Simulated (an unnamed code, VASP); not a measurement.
# LiBr in two plane-wave programs, part 2 of 2

Aim: how closely do two programs agree when they are given the same cell, functional and k mesh? The cell is taken from a series of VASP runs on this material, whose earlier steps may have relaxed, scaled or displaced it; both programs get it as it stands.

VASP 6.6.1 and the unnamed code.

So far: Starting point; VASP: band structure, PBE0.

## 3. The unnamed code: band structure, PBE0

Level of this step: the unnamed code beside VASP: Kohn-Sham DFT, plane waves, PBE0 (unnamed code).

The unnamed code runs on its default PAW (the set named soft_2) files.

The same cell, functional, mesh and smearing now go to the unnamed code, which takes its cutoff from its data sets.

File input.yaml:

```yaml
crystal:
  lattice:
    - [0.0, 2.75065, 2.75065]
    - [2.75065, 0.0, 2.75065]
    - [2.75065, 2.75065, 0.0]
  atoms:
    - { symbol: Br, position: [0.5, 0.5, 0.5] }
    - { symbol: Li, position: [0.0, 0.0, 0.0] }
hamiltonian:
  xc: pbe0
  pseudopotentials: { kind: paw }
kpoints:
  mp_grid: { grid: [5, 5, 5] }
  band_path:
    path:
      - [0.0, 0.0, 0.0]
      - [0.5, 0.0, 0.5]
      - [0.5, 0.22222, 0.72222]
      - [0.40278, 0.34722, 0.75]
      - [0.125, 0.125, 0.25]
      - [0.08333, 0.08333, 0.16667]
      - [0.27778, 0.27778, 0.27778]
      - [0.55556, 0.38889, 0.55556]
      - [0.58333, 0.25, 0.66667]
      - [0.5, 0.30556, 0.69444]
      - [0.48611, 0.48611, 0.52778]
      - [0.625, 0.25, 0.625]
      - [0.5, 0.0, 0.5]
    npoints: 1
scf:
  occupations: { method: gaussian, width: 0.03 }
  n_extra_bands: 7
output:
  forces: true
  stress: true
  eigenvalues: true
```

Run with:

```sh
dft run input.yaml --threads 4 --pin off --max-ram 9216MiB --backend cpu --events-out ev --progress --plain --runs-dir out
```

Numbers of over 12 decimals in the logs are rounded to 6 here.

Output:

```text
Warning: output.stress: scf.convergence.dr2_threshold = 1e-7 eV (the SCF's general default) is looser than the 2e-10 eV advised for a printed stress (1e-10 eV for each atom of the cell: 2). What an SCF threshold leaves in a stress goes as its square root, and in the free energy as the threshold itself, and one threshold admits the most on a small cell: [figures from the program's tests cut] Set scf.convergence.dr2_threshold to 2e-10 eV or tighter. The threshold is an SCF's pass mark: one that does not reach it within its budget of iterations ends unconverged, or closes short of it on a stop that the run arms, and scf.convergence.dr2_threshold's page says what that costs each kind of run
Warning: output.stress: scf.exx.energy_threshold = 1e-6 eV is looser than the 2e-8 eV advised for a stress under a hybrid functional (1e-8 eV for each atom of the cell: 2). Every SCF of the exchange loop can meet its threshold on dr2 while the loop round them stops early: no threshold on dr2 bounds what that leaves in the stress. Set scf.exx.energy_threshold to 2e-8 eV or tighter. The threshold is the loop's pass mark: a loop that does not reach it within its budget of cycles ends unconverged, and scf.exx.energy_threshold's page has the law
scf.n_extra_bands = 7 over 5 filled bands (N_el = 10.0): the run solves 12 bands
Engine: dft, aarch64-unknown-linux-gnu
Pseudopotentials: kind: paw
Pseudopotential: Br, paw, valence charge 7, recommended cutoff 420 eV (normal), Br.paw
Pseudopotential: Li, paw, valence charge 3, recommended cutoff 420 eV (normal), Li.paw
Functional definition: PBE0
  parameter a = 0.25
  parameter kappa = 0.804
  parameter beta = 0.066725
  exchange = (1 - a)*pbe_x(kappa = kappa, mu = beta*pi^2/3) + a*exact_x
  correlation = pbe_c(beta = beta)
Crystal: 2 atoms, lattice volume = 41.623 Å³
Basis set: ecut = 420 eV, 869 PW (Γ), exchange–correlation on 54×54×54 points (8 copies of the dense FFT grid, shifted against one another)
Bands: 12, of which v1, the nominal top of the filled ones, is band 5 counted from 1 (4 counted from 0)
Symmetry: 48 space group operations
Space group: Fm-3m (ITA 225), of the structure as read, at distance tolerance 3.5e-5 Å
k-points: 10 of 125
Non-local potential: Br, projectors of the file, l = 0: 2, l = 1: 2, l = 2: 2
Non-local potential: Li, projectors of the file, l = 0: 3, l = 1: 2, l = 2: 1
PAW form: soft (Blöchl's): semilocal exchange-correlation on the pseudo side does not see the compensation charge
PAW frozen core: Br, regenerated for the run's functional, and the local potential with it (the file was generated under x = pbe(κ = 0.804, μ = 0.219515), c = pbe(β = 0.066725))
PAW one-centre angular grid: Br, 110 points (default); XC on 64 Gauss nodes
PAW one-centre angular grid: Li, 110 points (default); XC on 64 Gauss nodes
Initial density: superposition of atomic densities (neutral atoms: chi_scale 0, normalization atom), corrected by the library's trained network
Initial wavefunctions: pseudopotential atomic-orbital guess
Functional: x = pbe(κ = 0.804, μ = 0.219515), c = pbe(β = 0.066725), warm-up for x = 0.75 pbe(κ = 0.804, μ = 0.219515) + 0.25 exact, c = pbe(β = 0.066725)
SCF iter   1: F=—  HF=-2990.953142 eV  |F-HF|=—  |Δ(HF+E_count)|=         —  Δρ=1.62e-3  dr2=1.63e-3  ethr=1.77e-3  ⟨swp⟩=2.0  Hψ=843  notcnv=0
preconditioner: auto → none  [insulator: Δε(μ)=4.914 eV  Ē_g=15.297 eV  σ=0.030 eV  W_gap=1.00  n_scr=8 (ndim 8)  ℏωp=16.3 eV  f_vac=0.000  D(μ)=0.00/eV (n_scr^D=0)]
iter 2 solved again at ethr=6.42e-8 eV; its pass at ethr=1.63e-5 eV (dr2=6.42e-6 eV) is discarded
SCF iter   2: F=-2990.952455 eV  HF=-2990.952466 eV  |F-HF|=1.12e-5  |Δ(HF+E_count)|=   6.76e-4  Δρ=1.44e-4  dr2=4.87e-6  ethr=6.42e-8  ⟨swp⟩=3.7  Hψ=473  notcnv=0
eigensolver tolerance schedule: the retry pair's looser diagonalisation over-reported the residual by 0.32 of it (diagonalisation noise at 0.32 of the residual, at the tolerance the schedule requests for it); recorded, not acted on — ethr = c·dr2/N_el stays at c = 1.0e-1
SCF 1 stopped early in 2 iterations: F = -2990.952455 eV  dr2 = 4.87e-6
  greatest PAW one-centre occupation: 1.000 electrons in one spin orbital (limit 2), on the Li atom at site 1 (counted from 0), in its partial waves of l = 0
Initial density: handed on by an earlier stage of this run
Initial wavefunctions: those handed on with the density
Functional: x = 0.75 pbe(κ = 0.804, μ = 0.219515) + 0.25 exact, c = pbe(β = 0.066725)
Frozen-core exchange: fock
SCF iter   1: F=—  HF=-2992.991782 eV  |F-HF|=—  |Δ(HF+E_count)|=         —  Δρ=3.06e-3  dr2=2.32e-3  ethr=4.87e-7  ⟨swp⟩=7.6  Hψ=634  notcnv=0
preconditioner: auto → none  [insulator: Δε(μ)=6.821 eV  Ē_g=17.853 eV  σ=0.030 eV  W_gap=1.00  n_scr=8 (ndim 8)  ℏωp=16.3 eV  f_vac=0.000  D(μ)=0.00/eV (n_scr^D=0)]
SCF iter   2: F=—  HF=-2992.990933 eV  |F-HF|=—  |Δ(HF+E_count)|=   8.48e-4  Δρ=1.44e-3  dr2=6.53e-4  ethr=4.87e-7  ⟨swp⟩=3.1  Hψ=221  notcnv=0
SCF iter   3: F=—  HF=-2992.990709 eV  |F-HF|=—  |Δ(HF+E_count)|=   2.24e-4  Δρ=6.73e-5  dr2=2.43e-4  ethr=4.87e-7  ⟨swp⟩=3.0  Hψ=225  notcnv=0
SCF iter   4: F=—  HF=-2992.992507 eV  |F-HF|=—  |Δ(HF+E_count)|=   1.80e-3  Δρ=2.48e-4  dr2=4.32e-5  ethr=2.19e-8  ⟨swp⟩=4.0  Hψ=344  notcnv=0
SCF iter   5: F=—  HF=-2992.992497 eV  |F-HF|=—  |Δ(HF+E_count)|=   1.05e-5  Δρ=4.76e-5  dr2=3.93e-6  ethr=2.19e-8  ⟨swp⟩=3.0  Hψ=221  notcnv=0
SCF iter   6: F=-2992.992520 eV  HF=-2992.992521 eV  |F-HF|=1.15e-6  |Δ(HF+E_count)|=   2.43e-5  Δρ=3.42e-5  dr2=9.54e-7  ethr=3.39e-9  ⟨swp⟩=4.0  Hψ=305  notcnv=0
SCF 2 stopped early in 6 iterations: F = -2992.992520 eV  dr2 = 9.54e-7
  greatest PAW one-centre occupation: 0.999 electrons in one spin orbital (limit 2), on the Li atom at site 1 (counted from 0), in its partial waves of l = 0
hybrid outer 1: dexx = +2.366e-3 eV, tail = 1.16e-5 eV
Frozen-core exchange: fock
SCF iter   1: F=—  HF=-2992.992818 eV  |F-HF|=—  |Δ(HF+E_count)|=         —  Δρ=4.12e-5  dr2=2.36e-7  ethr=5.80e-7  ⟨swp⟩=3.2  Hψ=285  notcnv=0
preconditioner: auto → none  [insulator: Δε(μ)=6.849 eV  Ē_g=17.849 eV  σ=0.030 eV  W_gap=1.00  n_scr=8 (ndim 8)  ℏωp=16.3 eV  f_vac=0.000  D(μ)=0.00/eV (n_scr^D=0)]
SCF iter   2: F=—  HF=-2992.992818 eV  |F-HF|=—  |Δ(HF+E_count)|=   7.88e-9  Δρ=9.84e-6  dr2=1.67e-8  ethr=2.32e-9  ⟨swp⟩=3.2  Hψ=203  notcnv=0
SCF iter   3: F=-2992.992818 eV  HF=-2992.992818 eV  |F-HF|=2.30e-10  |Δ(HF+E_count)|=   2.09e-9  Δρ=1.74e-6  dr2=6.20e-9  ethr=1.21e-10  ⟨swp⟩=3.1  Hψ=245  notcnv=0
SCF 3 converged in 3 iterations: F = -2992.992818 eV  dr2 = 6.20e-9
  Residual-converged pass: ⟨swp⟩=3.0  Hψ=192  notcnv=0  max |occ|·‖R‖ = 2.4e-6 eV (tolerance 2.4e-6 eV)  dr2=6.20e-9  dr2_onsite=1.00e-10  max |Δocc| = 0.0e0
hybrid outer 2: dexx = +1.767e-7 eV, tail = 1.79e-8 eV, Δε = 1.43e-3 eV (about 5.28e-5 eV left of the loop's levels)
NSCF: frozen V_eff on 13 k-points
hybrid SCF converged: 2 outer / 9 inner (+2 warm-up), last move |dexx| = 1.77e-7 eV, tail = 1.79e-8 eV
Stability not checked: this state was not tested for a lower state beside it, because the functional holds exact exchange (a hybrid, or Hartree-Fock), whose exchange loop this test does not read (fock_operator; see scf.lower_state_search)
Free energy (F): -2992.992818 eV
Frozen-core exchange: fock
Harris-Foulkes:  -2992.992818 eV  (|F-HF|=2.30e-10)
Internal energy: -2992.992818 eV  (E = F + TS)
E sigma→0 (E₀):  -2992.992818 eV
Fermi energy:    4.262103 eV
--- Per-component energies (eV) ---
  E_band       = -123.056584
  E_kinetic    = 155.333486
  E_local      = -311.472689  (includes V_loc(G=0)·N_el)
  E_nonlocal   = 36.761993
  E_hartree    = 80.052085
  E_xc         = -211.196226
  E_vxc        = -91.543702  (∫ρ·V_xc dr)
  E_exx        = -28.836211  (= α·E_x^exact, valence–valence)
  E_paw        = -2305.365099  (= ΣΔE_a)
  E_vpaw       = -14.567168  (= ΣTr[D̂ρ^β])
  E_aug_tail   = 0.000004  (compensation charges beyond the density's cutoff)
  E_ewald      = -407.925104
  E_core_change = -0.345057  (= ΣΔE_core)
  E_smearing   = -0.000000  (= −TS)
  E_closure    = -0.000000  (closes the sum)
  Σ components = -2992.992818   (vs F -2992.992818, Δ=0.00e0)
--- Forces (eV/Å), atoms counted from 1 ---
  atom   1  Br     0.00000000    -0.00000000     0.00000000
  atom   2  Li     0.00000000    -0.00000000     0.00000000
  max |Σ_I F_I| component: 1.60e-30 eV/Å
--- Stress (GPa, compression-positive) ---
       -0.437282      -0.000000      -0.000000
        0.000000      -0.437282       0.000000
       -0.000000       0.000000      -0.437282
  P = ⅓ Tr σ = -0.4373 GPa (-4.373 kbar)
--- Band table (eV; the first three rows and the last of 10) ---
  k-point 0: bands = [... 1 lower, -13.7851, 0.8374, 0.8374, 0.8374, 7.6867, 13.3939, 13.3939, 13.3939, ... 3 higher]
  k-point 1: bands = [... 1 lower, -13.6130, -0.4959, 0.7299, 0.7299, 8.6516, 12.4203, 12.5812, 12.5812, ... 3 higher]
  k-point 2: bands = [... 1 lower, -13.3072, -2.0890, 0.5720, 0.5720, 8.4614, 11.1643, 11.1643, 14.3061, ... 3 higher]
  k-point 9: bands = [... 1 lower, -13.0946, -1.7430, -1.0742, -0.1602, 10.5272, 11.2073, 11.6386, 13.5537, ... 3 higher]
```

Run time: 15 s. Hardware: 4 threads of Arm Neoverse V2, shared host; peak memory 0.65 GiB.

Reading the cycles: dr2 is the Hartree energy of the density residual (eV), the measure of convergence; HF is the Harris–Foulkes estimate of the energy, which meets the free energy F at convergence.

## 4. Comparison

Known differences besides the potentials themselves: exact exchange at q = 0 is treated differently, which shows on coarse meshes; VASP keeps PBE cores, the unnamed code makes them for the functional; the cutoff is 420 eV in the unnamed code and 580 eV in VASP; VASP takes a coarser grid for exact exchange (PRECFOCK = Fast). Total energies have different zeros and are not compared.

The two programs side by side:

| quantity | unnamed code | VASP | difference |
| --- | --- | --- | --- |
| gap over the path points (eV) | 6.844 | 6.843 | 0.000 |

Levels at points of the path, from each program's valence-band top (eV; 3 filled, then empty):

| k (reciprocal lattice) | unnamed code | VASP |
| --- | --- | --- |
| 0.000 0.000 0.000 | -0.01 -0.01 -0.01 6.84 12.55 12.55 | -0.01 -0.01 -0.01 6.84 12.55 12.55 |
| 0.500 0.000 0.500 | -3.15 -1.25 -1.25 8.16 8.96 13.88 | -3.15 -1.24 -1.24 8.19 8.97 13.88 |
| 0.500 0.222 0.722 | -2.49 -2.17 -1.25 9.81 10.93 11.06 | -2.49 -2.17 -1.24 9.83 10.93 11.06 |
| 0.403 0.347 0.750 | -2.70 -2.03 -0.98 8.69 10.74 12.24 | -2.69 -2.02 -0.98 8.70 10.75 12.24 |
| 0.125 0.125 0.250 | -1.22 -0.46 -0.01 8.06 11.19 11.69 | -1.22 -0.45 -0.01 8.05 11.20 11.69 |
| 0.083 0.083 0.167 | -0.65 -0.21 0.00 7.51 11.64 12.33 | -0.65 -0.20 0.00 7.50 11.65 12.33 |
| 0.278 0.278 0.278 | -2.08 -0.18 -0.18 7.89 11.04 11.04 | -2.08 -0.18 -0.18 7.89 11.04 11.04 |
| 0.556 0.389 0.556 | -2.98 -1.10 -0.50 8.46 10.09 10.79 | -2.97 -1.10 -0.50 8.46 10.10 10.79 |
| 0.583 0.250 0.667 | -2.67 -2.04 -1.03 8.83 10.76 12.02 | -2.67 -2.03 -1.02 8.85 10.78 12.02 |
| 0.500 0.306 0.694 | -2.50 -2.15 -1.07 9.94 10.10 11.82 | -2.49 -2.14 -1.07 9.96 10.09 11.82 |

Among the levels compared at these points, filled levels agree within 8 meV and empty ones within 26 meV.

## 5. Outcome

| Quantity | Value |
| --- | --- |
| difference in gap over the path points (band structure, PBE0) | 3.0e-4 eV |

The difference in gap over the path points is 3.0e-4 eV (band structure, PBE0), within the 0.08 eV picked in this series as the mark of a large difference. How closely two codes agree says nothing of how well the functional describes the real material.

[Lines on the potential files, build, host, timing and source positions are cut from VASP's logs without a mark.]

[Logs are printed without paths, hosts, clocks, repeated set-up lines and the standing remarks that a program may print on its own settings, such as how far it seeks lower states.]

[Hosts, paths, dates, database ids (printed as entryN), source tags and the programs' standing remarks are cut or masked in the printed files.]
